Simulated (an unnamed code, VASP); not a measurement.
# MgHClO: VASP beside the unnamed code

One calculation is typed for both programs; each brings its own data sets. How far apart do they land? The cell is taken from a series of runs on this material, whose earlier steps may have relaxed, scaled, displaced or heated it; both programs get it as it stands.

Calculated with the unnamed code; plane waves, with VASP 6.6.1 beside it; PBE.

## 1. Starting point

The cell holds 4 atoms: 1 Cl, 1 Mg, 1 O and 1 H. Its edges and angles: a = 3.281 Å, b = 3.281 Å, c = 30.635 Å, α = 90.0°, β = 90.0°, γ = 60.0°. Vacuum lies along c.

Structure file:

```xyz
4
Lattice="3.2806 0.0000 0.0000 1.6403 2.8411 0.0000 0.0000 0.0000 30.6350" Properties=species:S:1:pos:R:3
Cl    1.6403    0.9470    8.0766
Mg    0.0000    0.0000    9.5460
O     3.2806    1.8941   10.5237
H     3.2806    1.8941   11.4921
```

## 2. VASP: single point, PBE

A single point takes one fixed geometry, so differences don't come from the geometry; what else differs is listed under the comparison.

Lines of VASP's logs that name or quote its potential files are left out.

INCAR reads:

```
ALGO = Normal
DIPOL = 0.5 0.5 0.323
EDIFF = 1E-6
ENCUT = 520
GGA = PE
IDIPOL = 3
ISIF = 2
ISMEAR = 0
LASPH = True
LCHARG = False
LDIPOL = True
LREAL = False
LWAVE = False
NBANDS = 16
NELM = 60
PREC = Accurate
SIGMA = 0.01
```

POSCAR reads:

```
MgHClO
1.0
    3.2806218072      0.0000000000      0.0000000000
    1.6403109036      2.8411018252      0.0000000000
    0.0000000000      0.0000000000     30.6349886327
Cl Mg O H
1 1 1 1
Direct
    0.3333333333      0.3333333333      0.2636396766
    0.0000000000      0.0000000000      0.3116038020
    0.6666666667      0.6666666667      0.3435177995
    0.6666666667      0.6666666667      0.3751314104
```

KPOINTS reads:

```
k-points
0
Gamma
  9 9 1
```

Potentials, in the order of the species: Cl, Mg, O and H (PBE family, release 64).

Run with:

```sh
$ mpirun -np 1 vasp_std > vasp.out
```

Numbers of over 12 decimals in the logs are rounded to 6 here.

The log of the run:

```text
[banner, memory and clock lines left out]
POSCAR found type information on POSCAR ClMgO H
 POSCAR found :  4 types and       4 ions
 LDA part: xc-table for (Slater+PW92), standard interpolation
 POSCAR, INCAR and KPOINTS ok, starting setup
 FFT: planning ... GRIDC
 FFT: planning ... GRID_SOFT
 FFT: planning ... GRID
 WAVECAR not read
 entering main loop
N       E                     dE             d eps       ncg     rms          rms(c)
DAV:   1     0.139655563302E+03    0.13966E+03   -0.49457E+03   400   0.678E+02
DAV:   2     0.117250593419E+01   -0.13848E+03   -0.12380E+03   680   0.149E+02
DAV:   3    -0.203380911480E+02   -0.21511E+02   -0.21355E+02   504   0.759E+01
DAV:   4    -0.208071079434E+02   -0.46902E+00   -0.46877E+00   480   0.130E+01
DAV:   5    -0.208138184489E+02   -0.67105E-02   -0.67099E-02   528   0.153E+00    0.890E+00
DAV:   6    -0.186894477851E+02    0.21244E+01   -0.63255E+00   496   0.161E+01    0.386E+00
DAV:   7    -0.186164938350E+02    0.72954E-01   -0.50269E-01   536   0.336E+00    0.275E+00
DAV:   8    -0.185115695291E+02    0.10492E+00   -0.22172E-01   528   0.461E+00    0.809E-01
DAV:   9    -0.184929284985E+02    0.18641E-01   -0.76282E-02   528   0.209E+00    0.365E-01
DAV:  10    -0.184904232104E+02    0.25053E-02   -0.49879E-03   536   0.440E-01    0.268E-01
DAV:  11    -0.184853317752E+02    0.50914E-02   -0.78739E-03   520   0.708E-01    0.121E-01
DAV:  12    -0.184813619697E+02    0.39698E-02   -0.41636E-03   560   0.451E-01    0.116E-01
DAV:  13    -0.184820842246E+02   -0.72225E-03   -0.69094E-04   480   0.171E-01    0.505E-02
DAV:  14    -0.184825252033E+02   -0.44098E-03   -0.16143E-04   544   0.919E-02    0.222E-02
[...]
DAV:  18    -0.184837783766E+02   -0.15863E-03   -0.11971E-05   424   0.184E-02    0.375E-03
DAV:  19    -0.184838270529E+02   -0.48676E-04   -0.22048E-06   480   0.794E-03    0.406E-03
DAV:  20    -0.184838521269E+02   -0.25074E-04   -0.10098E-06   400   0.553E-03    0.193E-03
DAV:  21    -0.184838622124E+02   -0.10086E-04   -0.12987E-06   464   0.677E-03    0.178E-03
DAV:  22    -0.184838657768E+02   -0.35644E-05   -0.18248E-07   320   0.274E-03    0.797E-04
DAV:  23    -0.184838676762E+02   -0.18994E-05   -0.53510E-08   352   0.131E-03    0.300E-04
DAV:  24    -0.184838687444E+02   -0.10682E-05   -0.51312E-08   352   0.134E-03    0.328E-04
DAV:  25    -0.184838692453E+02   -0.50085E-06   -0.10204E-08   448   0.634E-04
   1 F= -.18483869E+02 E0= -.18483869E+02  d E =-.179799E-31
```

Parts of OUTCAR (step 2):

```text
 ion  position               nearest neighbor table
   1  0.333  0.333  0.264-   2 2.40   2 2.40   2 2.40
   2  0.000  0.000  0.312-   3 2.13   3 2.13   3 2.13   1 2.40   1 2.40   1 2.40
   3  0.667  0.667  0.344-   4 0.97   2 2.13   2 2.13   2 2.13
   4  0.667  0.667  0.375-   3 0.97

----------------------------------------------------------------------------------------

  volume of cell :     285.5359

  direct lattice vectors                    reciprocal lattice vectors
     3.280621807  0.000000000  0.000000000     0.304820262 -0.175988061  0.000000000
     1.640310904  2.841101825  0.000000000     0.000000000  0.351976121  0.000000000
     0.000000000  0.000000000 30.634988633     0.000000000  0.000000000  0.032642415

 Following reciprocal coordinates:
            Coordinates               Weight
  0.000000  0.000000  0.000000      1.000000
  0.111111  0.000000  0.000000      6.000000
  0.222222  0.000000  0.000000      6.000000
  0.333333  0.000000  0.000000      6.000000
  0.444444  0.000000  0.000000      6.000000
  0.222222  0.111111  0.000000      6.000000
  0.333333  0.111111  0.000000     12.000000
  0.444444  0.111111  0.000000     12.000000
 -0.444444  0.111111  0.000000      6.000000
  0.444444  0.222222  0.000000      6.000000
 -0.444444  0.222222  0.000000     12.000000
 -0.333333  0.333333  0.000000      2.000000
   k-points           NKPTS =     12   k-points in BZ     NKDIM =     12   number of bands    NBANDS=     16
   number of dos      NEDOS =    301   number of ions     NIONS =      4
   total plane-waves  NPLWV = 138240
   dimension x,y,z NGX =    24 NGY =   24 NGZ =  240
   dimension x,y,z NGXF=    48 NGYF=   48 NGZF=  480
   ions per type =               1   1   1   1
   NGX,Y,Z   is equivalent  to a cutoff of  12.16, 12.16, 13.02 a.u.
   NGXF,Y,Z  is equivalent  to a cutoff of  24.32, 24.32, 26.05 a.u.
 SYSTEM =  unknown system
[...]
band No.  band energies     occupation
      1     -23.2350      2.00000
      2     -18.1201      2.00000
      3     -10.9432      2.00000
      4      -6.2842      2.00000
      5      -6.1610      2.00000
      6      -6.1610      2.00000
      7      -3.9301      2.00000
      8      -3.9301      2.00000
      9      -2.1326      0.00000
     10      -0.9343      0.00000
     11      -0.3149      0.00000
     12       0.6062      0.00000
     13       1.6425      0.00000
     14       2.6888      0.00000
     15       3.2535      0.00000
     16       3.9013      0.00000

 k-point     2 :       0.1111    0.0000    0.0000
  band No.  band energies     occupation
      1     -23.2030      2.00000
      2     -18.0285      2.00000
      3     -10.8970      2.00000
      4      -6.6734      2.00000
      5      -6.2095      2.00000
      6      -5.9694      2.00000
      7      -4.4915      2.00000
      8      -4.0376      2.00000
      9      -1.8875      0.00000
     10      -0.7018      0.00000
     11      -0.0738      0.00000
     12       0.8614      0.00000
     13       1.9198      0.00000
     14       2.9369      0.00000
     15       3.5073      0.00000
     16       4.1761      0.00000

 k-point     3 :       0.2222    0.0000    0.0000
  band No.  band energies     occupation
      1     -23.1208      2.00000
      2     -17.7814      2.00000
      3     -10.7827      2.00000
      4      -7.3043      2.00000
      5      -6.3296      2.00000
      6      -5.7961      2.00000
      7      -5.6241      2.00000
      8      -4.2916      2.00000
      9      -1.2236      0.00000
     10      -0.0110      0.00000
     11       0.6241      0.00000
     12       1.5806      0.00000
     13       2.6845      0.00000
     14       3.6253      0.00000
     15       4.1246      0.00000
     16       4.7967      0.00000

 k-point     4 :       0.3333    0.0000    0.0000
  band No.  band energies     occupation
      1     -23.0253      2.00000
      2     -17.4682      2.00000
      3     -10.6637      2.00000
      4      -7.9208      2.00000
      5      -6.7292      2.00000
      6      -6.4614      2.00000
      7      -5.5570      2.00000
      8      -4.5539      2.00000
      9      -0.1997      0.00000
     10       1.1316      0.00000
     11       1.7522      0.00000
     12       2.7031      0.00000
     13       3.7681      0.00000
     14       4.3413      0.00000
     15       4.5956      0.00000
     16       4.7430      0.00000

------------------------ aborting loop because EDIFF is reached ----------------------------------------

 vacuum level on the upper side and lower side of the slab       (xc-potential included)        -2.368         2.354

  FORCE on cell =-STRESS in cart. coord.  units (eV):
  Direction    XX          YY          ZZ          XY          YZ          ZX
  --------------------------------------------------------------------------------------
  augment   -12.11955   -12.11954   -13.59211    -0.00001     0.00000     0.00000
  -------------------------------------------------------------------------------------
  Total        2.1039503      2.1039503      0.9720958      0.0000000      0.0000000      0.0000000
  in kB       11.8055267     11.8055267      5.4545502      0.0000000      0.0000000      0.0000000
  external PRESSURE =       9.6885345 kB  Pullay stress =       0.0000000 kB

 VOLUME and BASIS-vectors are now :
 -----------------------------------------------------------------------------
  energy-cutoff  :      520.00
  volume of cell :      285.54
      direct lattice vectors                 reciprocal lattice vectors
     3.280621807  0.000000000  0.000000000     0.304820262 -0.175988061  0.000000000
     1.640310904  2.841101825  0.000000000     0.000000000  0.351976121  0.000000000
     0.000000000  0.000000000 30.634988633     0.000000000  0.000000000  0.032642415

 POSITION                                       TOTAL-FORCE (eV/Angst)
 -----------------------------------------------------------------------------------
      1.64031      0.94703      8.07660        -0.000000      0.000000     -0.432543
      0.00000      0.00000      9.54598        -0.000000     -0.000000      0.131547
      3.28062      1.89407     10.52366         0.000000      0.000000      0.223302
      3.28062      1.89407     11.49215        -0.000000     -0.000000      0.077693
 -----------------------------------------------------------------------------------
    total drift:                               -0.000000     -0.000000     -0.000117

  FREE ENERGIE OF THE ION-ELECTRON SYSTEM (eV)
  ---------------------------------------------------
  free  energy   TOTEN  =       -18.4838692453 eV

  energy  without entropy=      -18.4838692453  energy(sigma->0) =      -18.48386925

 vacuum level on the upper side and lower side of the slab        -1.094         3.709

[... 8 further parts left out ...]
```

## 3. The unnamed code: single point, PBE

The unnamed code runs on its default PAW (the set named soft_2) files.

The same cell, functional and mesh now go to the unnamed code, which takes its cutoff from its data sets.

input.yaml reads:

```yaml
crystal:
  lattice:
    - [3.2806218072, 0.0, 0.0]
    - [1.6403109036, 2.8411018252, 0.0]
    - [0.0, 0.0, 30.6349886327]
  atoms:
    - { symbol: Cl, position: [0.3333333333, 0.3333333333, 0.2636396766] }
    - { symbol: Mg, position: [0.0, 0.0, 0.311603802] }
    - { symbol: O, position: [0.6666666667, 0.6666666667, 0.3435177995] }
    - { symbol: H, position: [0.6666666667, 0.6666666667, 0.3751314104] }
  periodic: [true, true, false]
kpoints:
  mp_grid: { grid: [9, 9, 1] }
scf:
  occupations: { method: fixed }
hamiltonian:
  xc: pbe
  pseudopotentials: { kind: paw }
output:
  optics:
    e_range: [0, 12]
    de: 0.05
    sigma: 0.1
    nscf_kmesh: { grid: [18, 18, 1] }
    bands: { spectra_wanted_up_to: 12 }
```

Run with:

```sh
$ dft run input.yaml --threads 4 --pin off --max-ram 8192MiB --backend cpu --events-out ev --progress --plain --runs-dir out
```

The log of the run:

```text
Engine: dft, aarch64-unknown-linux-gnu
Pseudopotentials: kind: paw
Pseudopotential: Cl, paw, valence charge 7, recommended cutoff 420 eV (normal), Cl.paw
Pseudopotential: Mg, paw, valence charge 10, recommended cutoff 420 eV (normal), Mg.paw
Pseudopotential: O, paw, valence charge 6, recommended cutoff 420 eV (normal), O.paw
Pseudopotential: H, paw, valence charge 1, recommended cutoff 420 eV (normal), H.paw
Functional definition: PBE
  parameter kappa = 0.804
  parameter beta = 0.066725
  exchange = pbe_x(kappa = kappa, mu = beta*pi^2/3)
  correlation = pbe_c(beta = beta)
Crystal: 4 atoms, lattice volume = 285.536 Å³
Basis set: ecut = 420 eV, 5707 PW (Γ)
Bands: 16, of which v1, the nominal top of the filled ones, is band 12 counted from 1 (11 counted from 0)
Symmetry: 6 space group operations
Space group: P3m1 (ITA 156), of the structure as read, at distance tolerance 6.6e-5 Å
k-points: 12 of 81 (time reversal used)
Non-local potential: Cl, projectors of the file, l = 0: 2, l = 1: 2, l = 2: 2
Non-local potential: Mg, projectors of the file, l = 0: 3, l = 1: 2, l = 2: 1
Non-local potential: O, projectors of the file, l = 0: 2, l = 1: 2, l = 2: 1
Non-local potential: H, projectors of the file, l = 0: 2, l = 1: 1
PAW form: soft (Blöchl's): semilocal exchange-correlation on the pseudo side does not see the compensation charge
PAW one-centre angular grid: Cl, 110 points (default); XC on 64 Gauss nodes
PAW one-centre angular grid: Mg, 110 points (default); XC on 64 Gauss nodes
PAW one-centre angular grid: O, 110 points (default); XC on 64 Gauss nodes
PAW one-centre angular grid: H, 110 points (default); XC on 64 Gauss nodes
Initial density: superposition of atomic densities (neutral atoms: chi_scale 0, normalization atom), corrected by the library's trained network
Initial wavefunctions: pseudopotential atomic-orbital guess
Functional: x = pbe(κ = 0.804, μ = 0.219515), c = pbe(β = 0.066725)
SCF iter   1: F=—  HF=-3590.897557 eV  |F-HF|=—  |Δ(HF+E_count)|=         —  Δρ=1.22e-3  dr2=5.82e-3  ethr=1.77e-3  ⟨swp⟩=6.2  Hψ=978  notcnv=0  defer=24
preconditioner: auto → none  [insulator: Δε(μ)=1.911 eV  Ē_g=12.419 eV  n_scr=16 (ndim 8)  ℏωp=8.8 eV  f_vac=0.793  ε∞_Penn≈1.5]
SCF iter   2: F=—  HF=-3590.897487 eV  |F-HF|=—  |Δ(HF+E_count)|=   7.02e-5  Δρ=5.52e-4  dr2=1.23e-3  ethr=2.42e-5  ⟨swp⟩=4.0  Hψ=516  notcnv=0  defer=24
SCF iter   3: F=—  HF=-3590.897693 eV  |F-HF|=—  |Δ(HF+E_count)|=   2.06e-4  Δρ=3.00e-4  dr2=1.02e-3  ethr=5.11e-6  ⟨swp⟩=3.8  Hψ=362  notcnv=0  defer=24
SCF iter   4: F=—  HF=-3590.897505 eV  |F-HF|=—  |Δ(HF+E_count)|=   1.88e-4  Δρ=6.71e-5  dr2=2.54e-5  ethr=4.25e-6  ⟨swp⟩=2.6  Hψ=274  notcnv=0  defer=24
SCF iter   5: F=—  HF=-3590.897510 eV  |F-HF|=—  |Δ(HF+E_count)|=   4.89e-6  Δρ=3.31e-5  dr2=1.99e-6  ethr=1.06e-7  ⟨swp⟩=2.9  Hψ=335  notcnv=0  defer=24
SCF iter   6: F=—  HF=-3590.897508 eV  |F-HF|=—  |Δ(HF+E_count)|=   1.98e-6  Δρ=1.93e-5  dr2=1.11e-6  ethr=8.28e-9  ⟨swp⟩=2.8  Hψ=345  notcnv=0  defer=24
SCF iter   7: F=—  HF=-3590.897508 eV  |F-HF|=—  |Δ(HF+E_count)|=   1.73e-7  Δρ=4.53e-6  dr2=5.23e-8  ethr=4.61e-9  ⟨swp⟩=2.1  Hψ=271  notcnv=0  defer=24
SCF iter   8: F=—  HF=-3590.897508 eV  |F-HF|=—  |Δ(HF+E_count)|=   1.79e-9  Δρ=1.48e-6  dr2=3.11e-9  ethr=2.18e-10  ⟨swp⟩=2.7  Hψ=300  notcnv=0  defer=24
SCF iter   9: F=—  HF=-3590.897508 eV  |F-HF|=—  |Δ(HF+E_count)|=   4.09e-9  Δρ=3.28e-7  dr2=1.75e-10  ethr=1.29e-11  ⟨swp⟩=2.8  Hψ=338  notcnv=0  defer=24
SCF iter  10: F=-3590.897508 eV  HF=-3590.897508 eV  |F-HF|=2.64e-11  |Δ(HF+E_count)|=  2.52e-10  Δρ=6.27e-8  dr2=4.38e-12  ethr=1.00e-12  ⟨swp⟩=13.8  Hψ=1438  notcnv=0
SCF 1 converged in 10 iterations: F = -3590.897508 eV  dr2 = 4.38e-12
  greatest PAW one-centre occupation: 1.000 electrons in one spin orbital (limit 2), on the Mg atom at site 1 (counted from 0), in its partial waves of l = 0
NSCF: frozen V_eff on 37 k-points
NSCF: frozen V_eff on 1 k-points
[...]
output.optics: what the bands over the 45 summed would add to eps1, eps2 and the energy-loss function is held between a lower and an upper bound (7 Lanczos steps). eps1, eps2 and their loss function (loss_summed_bands) are given on every row as the summed bands alone make them. Along an axis, on a row where the two bounds hold the loss function to about 1 % of the greater of itself and 0.5 % of |1/eps|, its cell (loss_completed) is given, with the completed eps1 and eps2 that it is formed of (a cell that is left empty reads nan in the table and null in the record). The two bounds hold it so along every axis on all 241 rows up to 12.000 eV. [rest of the remark cut]
SCF converged after 10 iterations
Free energy (F): -3590.897508 eV
Harris-Foulkes:  -3590.897508 eV  (|F-HF|=2.64e-11)
Internal energy: -3590.897508 eV  (E = F + TS)
E sigma→0 (E₀):  -3590.897508 eV
Fermi energy:    -5.266719 eV
--- Per-component energies (eV) ---
  E_band       = -617.067033
  E_kinetic    = 431.168883
  E_local      = -37951.721080  (includes V_loc(G=0)·N_el)
  E_nonlocal   = 173.529647
  E_hartree    = 18529.528406
  E_xc         = -220.920692
  E_vxc        = -267.833332  (∫ρ·V_xc dr)
  E_paw        = -1110.583642  (= ΣΔE_a)
  E_vpaw       = -61.269271  (= ΣTr[D̂ρ^β])
  E_aug_tail   = 0.001296  (compensation charges beyond the density's cutoff)
  E_ewald      = 16558.099674
  E_smearing   = -0.000000  (= −TS)
  E_closure    = 0.000000  (closes the sum)
  Σ components = -3590.897508   (vs F -3590.897508, Δ=0.00e0)
--- Band table (eV; the first three rows and the last of 12) ---
  k-point 0: bands = [... 8 lower, -7.4884, -7.4884, -5.2667, -5.2667, -3.4343 (-3.4344°), -2.0968, -1.1406, 0.1144]
  k-point 1: bands = [... 8 lower, -7.5364, -7.2992, -5.8279, -5.3741, -3.1895 (-3.1895°), -1.8612, -0.8883, 0.3977]
  k-point 2: bands = [... 8 lower, -7.6553, -7.1262, -6.9593, -5.6277, -2.5260 (-2.5261°), -1.1690, -0.1764, 1.1682]
  k-point 11: bands = [... 8 lower, -9.0032, -7.8730, -7.8236, -6.5648, 1.2638, 2.4227 (2.4227°), 2.6625, 3.7298]
  ° read free of the cell's end (the report's vacuum.weakly_bound_levels)
```

The job ended after 46 s (4 threads of Arm Neoverse V2, shared host; peak memory 1.1 GiB).

In the SCF lines HF is the Harris–Foulkes energy and dr2 the Hartree energy of the density residual, in eV; the loop may stop once dr2 is under the threshold and the program's other checks hold. Hψ counts applications of the Hamiltonian.

## 4. Comparison

Known differences besides the potentials themselves: fixed occupations in the unnamed code, narrow Gaussian smearing in VASP; the unnamed code cuts the interaction across the vacuum, VASP repeats the sheet with a dipole correction (LDIPOL); the data sets hold 24 valence electrons in the unnamed code (on its default PAW (the set named soft_2) files) and 16 in VASP; the cutoff is 420 eV in the unnamed code and 520 eV in VASP. Total energies have different zeros and are not compared.

Compared:

```
              quantity  unnamed  VASP  difference
gap on the k mesh (eV)   1.832  1.798      +0.035
```

A gap on the mesh is an upper bound, since the band edges may lie between its points. Where the cell holds vacuum, a pressure given here is an average over it and none of the material.

## 5. Outcome

| Quantity | Value |
| --- | --- |
| difference in gap on the k mesh (single point, PBE) | 0.035 eV |

What this shows: The difference in gap on the k mesh is 0.035 eV (single point, PBE), within the 0.08 eV picked in this series as the mark of a large difference. The data sets hold unlike numbers of valence electrons (24 in the unnamed code and 16 in VASP), so part of the differences may come from the potentials. Such differences can come from data sets, numerical settings and the points named under the comparisons, not from the functional's error against experiment.

[Lines on the potential files, build, host, timing and source positions are cut from VASP's logs without a mark.]

[Logs are printed without paths, hosts, clocks, repeated set-up lines and the standing remarks that a program may print on its own settings, such as how far it seeks lower states.]

[Hosts, paths, dates, database ids (printed as entryN), source tags and the programs' standing remarks are cut or masked in the printed files.]

[VASP runs that did not converge can be left out without a line of their own.]
